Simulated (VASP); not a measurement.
# KCd3 (Fm-3m) in VASP: notebook

Runs on KCd3. Level: PBEsol. Tasks: single point.

All numbers are computed with VASP 6.6.1; they aren't measurements. Logs are shortened: lines on timing, memory, paths and dates and some standing lists are left out, and cuts for length are marked.

**1. The crystal as given**

The structure is cubic, space group Fm-3m (No. 225). Conventional cell: a = 7.821 Å, b = 7.821 Å, c = 7.821 Å, α = 90.00°, β = 90.00°, γ = 90.00°. K (site symmetry m-3m) is surrounded by 8 Cd at 3.39 Å. Around Cd (site symmetry -43m) lie 4 K at 3.39 Å and 4 Cd at 3.39 Å. Around Cd (site symmetry m-3m) lie 8 Cd at 3.39 Å.

The cell comes from a database or a generator and needn't be the stable form of this composition.

**2. Single point, PBEsol**

File INCAR:

```
SYSTEM = KCd3
ALGO = Normal
EDIFF = 1E-7
ENCUT = 520
GGA = PS
ISIF = 2
ISMEAR = 0
LASPH = .True.
LCHARG = .False.
LREAL = .False.
LWAVE = .False.
NBANDS = 30
NELM = 60
PREC = Accurate
SIGMA = 0.3
```

File KPOINTS:

```
k-points
0
Gamma
  5 5 5
  0 0 0
```

File POSCAR:

```
KCd3
1.0
    5.5306260000      0.0000000000      0.0000000000
    2.7653130000      4.7896626148      0.0000000000
    2.7653130000      1.5965542049      4.5157372194
K Cd
1 3
Direct
    0.0000000000      0.0000000000      0.0000000000
    0.2500000000      0.2500000000      0.2500000000
    0.7500000000      0.7500000000      0.7500000000
    0.5000000000      0.5000000000      0.5000000000
```

Potentials or basis: VASP PAW PBE potentials, release 64 (K_sv, Cd).

Run with:

```
$ cat potpaw_PBE.64/K_sv/POTCAR potpaw_PBE.64/Cd/POTCAR > POTCAR
$ mpirun -np 1 vasp_std > vasp.out
```

OUTCAR:

```text
SYSTEM = KCd3
   EDIFF = 1E-7
   ENCUT = 520
   GGA = PS
   ISIF = 2
   ISMEAR = 0
   LASPH = .True.
   LREAL = .False.
   NELM = 60
   PREC = Accurate

 ion  position               nearest neighbor table
   1  0.000  0.000  0.000-   3 3.39   2 3.39   3 3.39   2 3.39   3 3.39   2 3.39   3 3.39   2 3.39

   2  0.250  0.250  0.250-   1 3.39   4 3.39   4 3.39   1 3.39   1 3.39   4 3.39   1 3.39   4 3.39

   3  0.750  0.750  0.750-   4 3.39   1 3.39   4 3.39   1 3.39   4 3.39   1 3.39   4 3.39   1 3.39

   4  0.500  0.500  0.500-   2 3.39   3 3.39   3 3.39   2 3.39   2 3.39   3 3.39   2 3.39   3 3.39

  LATTYP: Found a face centered cubic cell.
 ALAT       =     7.8214862976

  Lattice vectors:

 A1 = (   5.5306260000,   0.0000000000,   0.0000000000)
 A2 = (   2.7653130000,   4.7896626148,   0.0000000000)
 A3 = (   2.7653130000,   1.5965542049,   4.5157372194)

Analysis of symmetry for initial positions (statically):
=====================================================================
 Subroutine PRICEL returns:
 Original cell was already a primitive cell.

 Routine SETGRP: Setting up the symmetry group for a
 face centered cubic supercell.

 Subroutine GETGRP returns: Found 48 space group operations
 (whereof 48 operations were pure point group operations)
 out of a pool of 48 trial point group operations.

The static configuration has the point symmetry O_h .

Analysis of symmetry for dynamics (positions and initial velocities):
=====================================================================
 Subroutine PRICEL returns:
 Original cell was already a primitive cell.

 Routine SETGRP: Setting up the symmetry group for a
 face centered cubic supercell.

 Subroutine GETGRP returns: Found 48 space group operations
 (whereof 48 operations were pure point group operations)
 out of a pool of 48 trial point group operations.

The dynamic configuration has the point symmetry O_h .

 Subroutine INISYM returns: Found 48 space group operations
 (whereof 48 operations are pure point group operations),
 and found     1 'primitive' translations

----------------------------------------------------------------------------------------

                                     Primitive cell

  volume of cell :     119.6211

  direct lattice vectors                    reciprocal lattice vectors
     5.530626000  0.000000000  0.000000000     0.180811358 -0.104391486 -0.073815928
     2.765313000  4.789662615  0.000000000     0.000000000  0.208782973 -0.073815928
     2.765313000  1.596554205  4.515737219     0.000000000  0.000000000  0.221447784

  length of vectors
     5.530626000  5.530626000  5.530626000     0.221447784  0.221447784  0.221447784

  position of ions in fractional coordinates (direct lattice)
     0.000000000  0.000000000  0.000000000
     0.250000000  0.250000000  0.250000000
     0.750000000  0.750000000  0.750000000
     0.500000000  0.500000000  0.500000000

  ion indices of the primitive-cell ions
   primitive index   ion index
                 1           1
                 2           2
                 3           3
                 4           4

----------------------------------------------------------------------------------------

 KPOINTS: k-points

Automatic generation of k-mesh.
 Grid dimensions read from file:
 generate k-points for:    5    5    5

 Generating k-lattice:

  Cartesian coordinates                     Fractional coordinates (reciprocal lattice)
     0.036162272 -0.020878297 -0.014763186     0.200000000  0.000000000  0.000000000
     0.000000000  0.041756595 -0.014763186     0.000000000  0.200000000  0.000000000
     0.000000000  0.000000000  0.044289557     0.000000000  0.000000000  0.200000000

  Length of vectors
     0.044289557  0.044289557  0.044289557

  Shift w.r.t. Gamma in fractional coordinates (k-lattice)
     0.000000000  0.000000000  0.000000000

 Subroutine IBZKPT returns following result:
 ===========================================

 Found     10 irreducible k-points:

 Following reciprocal coordinates:
            Coordinates               Weight
  0.000000  0.000000  0.000000      1.000000
  0.200000 -0.000000 -0.000000      8.000000
  0.400000  0.000000 -0.000000      8.000000
  0.200000  0.200000  0.000000      6.000000
  0.400000  0.200000 -0.000000     24.000000
 -0.400000  0.200000  0.000000     24.000000
 -0.200000  0.200000  0.000000     12.000000
  0.400000  0.400000 -0.000000      6.000000
 -0.400000  0.400000  0.000000     12.000000
 -0.400000  0.400000  0.200000     24.000000
   k-points           NKPTS =     10   k-points in BZ     NKDIM =     10   number of bands    NBANDS=     30
   number of dos      NEDOS =    301   number of ions     NIONS =      4
   total plane-waves  NPLWV =  74088
   dimension x,y,z NGX =    42 NGY =   42 NGZ =   42
   dimension x,y,z NGXF=    84 NGYF=   84 NGZF=   84
   ions per type =               1   3
   NGX,Y,Z   is equivalent  to a cutoff of  12.62, 12.62, 12.62 a.u.
   NGXF,Y,Z  is equivalent  to a cutoff of  25.25, 25.25, 25.25 a.u.
 SYSTEM =  KCd3
   PREC   = accura    normal or accurate (medium, high low for compatibility)
   ISTART =      0    job   : 0-new  1-cont  2-samecut
   ICHARG =      2    charge: 1-file 2-atom 10-const
   ISPIN  =      1    spin polarized calculation?
   LNONCOLLINEAR =      F non collinear calculations
   LSORBIT =      F    spin-orbit coupling
   LASPH  =      T    aspherical Exc in radial PAW
   ENCUT  =  520.0 eV  38.22 Ry    6.18 a.u.  10.28 10.28 10.28*2*pi/ulx,y,z
   NELM   =     60;   NELMIN=  2; NELMDL= -5     # of ELM steps
   EDIFF  = 0.1E-06   stopping-criterion for ELM
   LREAL  =      F    real-space projection
   EDIFFG = 0.1E-05   stopping-criterion for IOM
   NSW    =      0    number of steps for IOM
   IBRION =     -1    ionic relax: 0-MD 1-quasi-New 2-CG
   NFREE  =      0    steps in history (QN), initial steepest desc. (CG)
   ISIF   =      2    stress and relaxation
   ISYM   =      2    0-nonsym 1-usesym 2-fastsym
   POTIM  = 0.5000    time-step for ionic-motion
   TEBEG  =    0.0;   TEEND  =   0.0 temperature during run
   PSTRESS=    0.0 pullay stress
   NELECT =      45.0000    total number of electrons
   NUPDOWN=      -1.0000    fix difference up-down
   EMIN   =  10.00;   EMAX   =-10.00  energy-range for DOS
   EFERMI =   0.00;   METHOD = LEGACY
   ISMEAR =     0;   SIGMA  =   0.30  broadening in eV -4-tet -1-fermi 0-gaus
   EFERMI_NEDOS =   21; number of points for ismear=-14 and -15
   IALGO  =     38    algorithm
   IMIX   =      4    mixing-type and parameters
     AMIX     =   0.40;   BMIX     =  1.00
     AMIX_MAG =   1.60;   BMIX_MAG =  1.00
  volume/ion in A,a.u.               =      29.91       201.81
  Fermi-wavevector in a.u.,A,eV,Ry     =   1.181797  2.233273 19.002511  1.396645
  Thomas-Fermi vector in A             =   2.318064
   LORBIT       =      0    0 simple, 1 ext, 2 COOP (PROOUT), +10 PAW based schemes
   GGA     = PS    functional components
   LHFCALC =     F    Hartree Fock is set to
   AEXX    =    0.0000 exact exchange contribution
   IVDW    =     0    specifies the selected vdW correction
   LEPSILON=     F    determine dielectric tensor
   LRPA    =     F    only Hartree local field effects (RPA)
 non-spin polarized calculation
 Gauss-broadening in eV      SIGMA  =   0.30
  energy-cutoff  :      520.00
  volume of cell :      119.62
 maximum number of plane-waves:      3239
 NGX is ok and might be reduce to    42
   NGX = 21   NGY = 21   NGZ = 21

 number of electron      44.9999990 magnetization

 Free energy of the ion-electron system (eV)
  ---------------------------------------------------
  ext. energy  EPLUGINS =         0.00000000
  ---------------------------------------------------
  free energy    TOTEN  =        -4.34217142 eV

  energy without entropy =       -4.24110343  energy(sigma->0) =       -4.29163742

 E-fermi :   1.1513     XC(G=0):  -9.2807

 val. band max:        1.1332415898   @ k =   0.4000   0.2000  -0.0000
 cond. band min:       1.3748015640   @ k =  -0.4000   0.2000   0.0000
 fundamental gap:      0.2415599742
 Fermi energy:         1.1513314212

 k-point     1 :       0.0000    0.0000    0.0000
  band No.  band energies     occupation
      1     -29.5187      2.00000
      2     -13.1440      2.00000
      3     -13.1440      2.00000
      4     -13.1440      2.00000
      5      -7.6482      2.00000
      6      -7.6482      2.00000
[... 22 lines left out ...]
     29       5.8276      0.00000
     30       5.8276      0.00000

 k-point     2 :       0.2000   -0.0000   -0.0000
  band No.  band energies     occupation
      1     -29.5185      2.00000
      2     -13.1521      2.00000
      3     -13.1448      2.00000
      4     -13.1448      2.00000
      5      -7.6051      2.00000
      6      -7.6051      2.00000
[... 22 lines left out ...]
     29       5.8583      0.00000
     30       5.8583      0.00000

 k-point     3 :       0.4000    0.0000   -0.0000
  band No.  band energies     occupation
      1     -29.5181      2.00000
      2     -13.1647      2.00000
      3     -13.1460      2.00000
      4     -13.1460      2.00000
      5      -7.5769      2.00000
      6      -7.5769      2.00000
[... 22 lines left out ...]
     29       5.8703      0.00000
     30       6.4702      0.00000

 k-point     4 :       0.2000    0.2000    0.0000
  band No.  band energies     occupation
      1     -29.5184      2.00000
      2     -13.1534      2.00000
      3     -13.1454      2.00000
      4     -13.1454      2.00000
      5      -7.6127      2.00000
      6      -7.5790      2.00000
[... 22 lines left out ...]
     29       5.3977      0.00000
     30       6.0291      0.00000

 k-point     5 :       0.4000    0.2000   -0.0000
  band No.  band energies     occupation
      1     -29.5181      2.00000
      2     -13.1614      2.00000
      3     -13.1483      2.00000
      4     -13.1465      2.00000
      5      -7.5956      2.00000
      6      -7.5916      2.00000
[... 22 lines left out ...]
     29       6.1219      0.00000
     30       6.7623      0.00000

 k-point     6 :      -0.4000    0.2000    0.0000
  band No.  band energies     occupation
      1     -29.5180      2.00000
      2     -13.1629      2.00000
      3     -13.1515      2.00000
      4     -13.1466      2.00000
      5      -7.5947      2.00000
      6      -7.5882      2.00000
[... 22 lines left out ...]
     29       5.9989      0.00000
     30       6.9653      0.00000

 k-point     7 :      -0.2000    0.2000    0.0000
  band No.  band energies     occupation
      1     -29.5182      2.00000
      2     -13.1582      2.00000
      3     -13.1485      2.00000
      4     -13.1456      2.00000
      5      -7.6026      2.00000
      6      -7.5688      2.00000
[... 22 lines left out ...]
     29       5.9631      0.00000
     30       6.0225      0.00000

 k-point     8 :       0.4000    0.4000   -0.0000
  band No.  band energies     occupation
      1     -29.5180      2.00000
      2     -13.1653      2.00000
      3     -13.1475      2.00000
      4     -13.1475      2.00000
      5      -7.6008      2.00000
      6      -7.6008      2.00000
[... 22 lines left out ...]
     29       6.6298      0.00000
     30       7.2324      0.00000

 k-point     9 :      -0.4000    0.4000    0.0000
  band No.  band energies     occupation
      1     -29.5179      2.00000
      2     -13.1635      2.00000
      3     -13.1522      2.00000
      4     -13.1476      2.00000
      5      -7.6043      2.00000
      6      -7.5833      2.00000
[... 22 lines left out ...]
     29       6.7515      0.00000
     30       7.1760      0.00000

 k-point    10 :      -0.4000    0.4000    0.2000
  band No.  band energies     occupation
      1     -29.5179      2.00000
      2     -13.1607      2.00000
      3     -13.1536      2.00000
      4     -13.1481      2.00000
      5      -7.5998      2.00000
      6      -7.5866      2.00000
[... 22 lines left out ...]
     29       6.4944      0.00000
     30       6.7937      0.00000

------------------------ aborting loop because EDIFF is reached ----------------------------------------

  FORCE on cell =-STRESS in cart. coord.  units (eV):
  Direction    XX          YY          ZZ          XY          YZ          ZX
  --------------------------------------------------------------------------------------
  -------------------------------------------------------------------------------------
  Total       -1.6979623     -1.6979623     -1.6979623      0.0000000      0.0000000      0.0000000
  in kB      -22.7421091    -22.7421091    -22.7421091      0.0000000      0.0000000      0.0000000
  external PRESSURE =     -22.7421091 kB  Pullay stress =       0.0000000 kB

 VOLUME and BASIS-vectors are now :
 -----------------------------------------------------------------------------
  energy-cutoff  :      520.00
  volume of cell :      119.62
      direct lattice vectors                 reciprocal lattice vectors
     5.530626000  0.000000000  0.000000000     0.180811358 -0.104391486 -0.073815928
     2.765313000  4.789662615  0.000000000     0.000000000  0.208782973 -0.073815928
     2.765313000  1.596554205  4.515737219     0.000000000  0.000000000  0.221447784

 POSITION                                       TOTAL-FORCE (eV/Angst)
 -----------------------------------------------------------------------------------
      0.00000      0.00000      0.00000         0.000000     -0.000000      0.000000
      2.76531      1.59655      1.12893        -0.000000      0.000000      0.000000
      8.29594      4.78966      3.38680         0.000000     -0.000000     -0.000000
      5.53063      3.19311      2.25787         0.000000     -0.000000      0.000000
 -----------------------------------------------------------------------------------
    total drift:                               -0.000000     -0.000000     -0.000000

  FREE ENERGIE OF THE ION-ELECTRON SYSTEM (eV)
  ---------------------------------------------------
  free  energy   TOTEN  =        -4.3421714161 eV

  energy  without entropy=       -4.2411034272  energy(sigma->0) =       -4.29163742
```

It took 23 s on 1 thread of AMD EPYC 9R45 (Zen 5), shared host; peak memory 0.22 GiB.

Results:

- Free energy: -4.3422 eV
- Pressure: -2.3 GPa
- Band gap on the k mesh: none (metal or under the smearing width)

Caveat: the PAW data sets were made with another functional, which shifts forces and pressure a little.

(Part 1 of 2 ends here.)
